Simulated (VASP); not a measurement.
Task: What does r2SCAN meta-GGA, VASP's PBE PAW potentials (set 64) in VASP give for CoSi2 (fluorite)?

Result: 
```yaml
space_group: Fm-3m (225)
cell: a = b = c = 5.312 Å, α = β = γ = 90.00°
volume_per_atom: 12.49 Å^3/atom
band gap (over mesh and band path): none (metal, semimetal or under 0.01 eV)
density: 5.10 g/cm³
```
Measured: a 5.365 Å (computed value off by -1.0 %), as given by Ganesh Hegde et al., Applied Physics Letters (2014), arXiv:1405.1317. The calculation is for a static lattice, while the measured a holds thermal and zero-point effects, which are part of the difference.

The compound is CoSi2 in the fluorite structure. It was relaxed first. Symmetry was kept, so distortions that lower it aren't found. The run is not spin-polarised, so no magnetic state was tried. The electron count is odd and the run is not spin-polarised, which forces a metal.
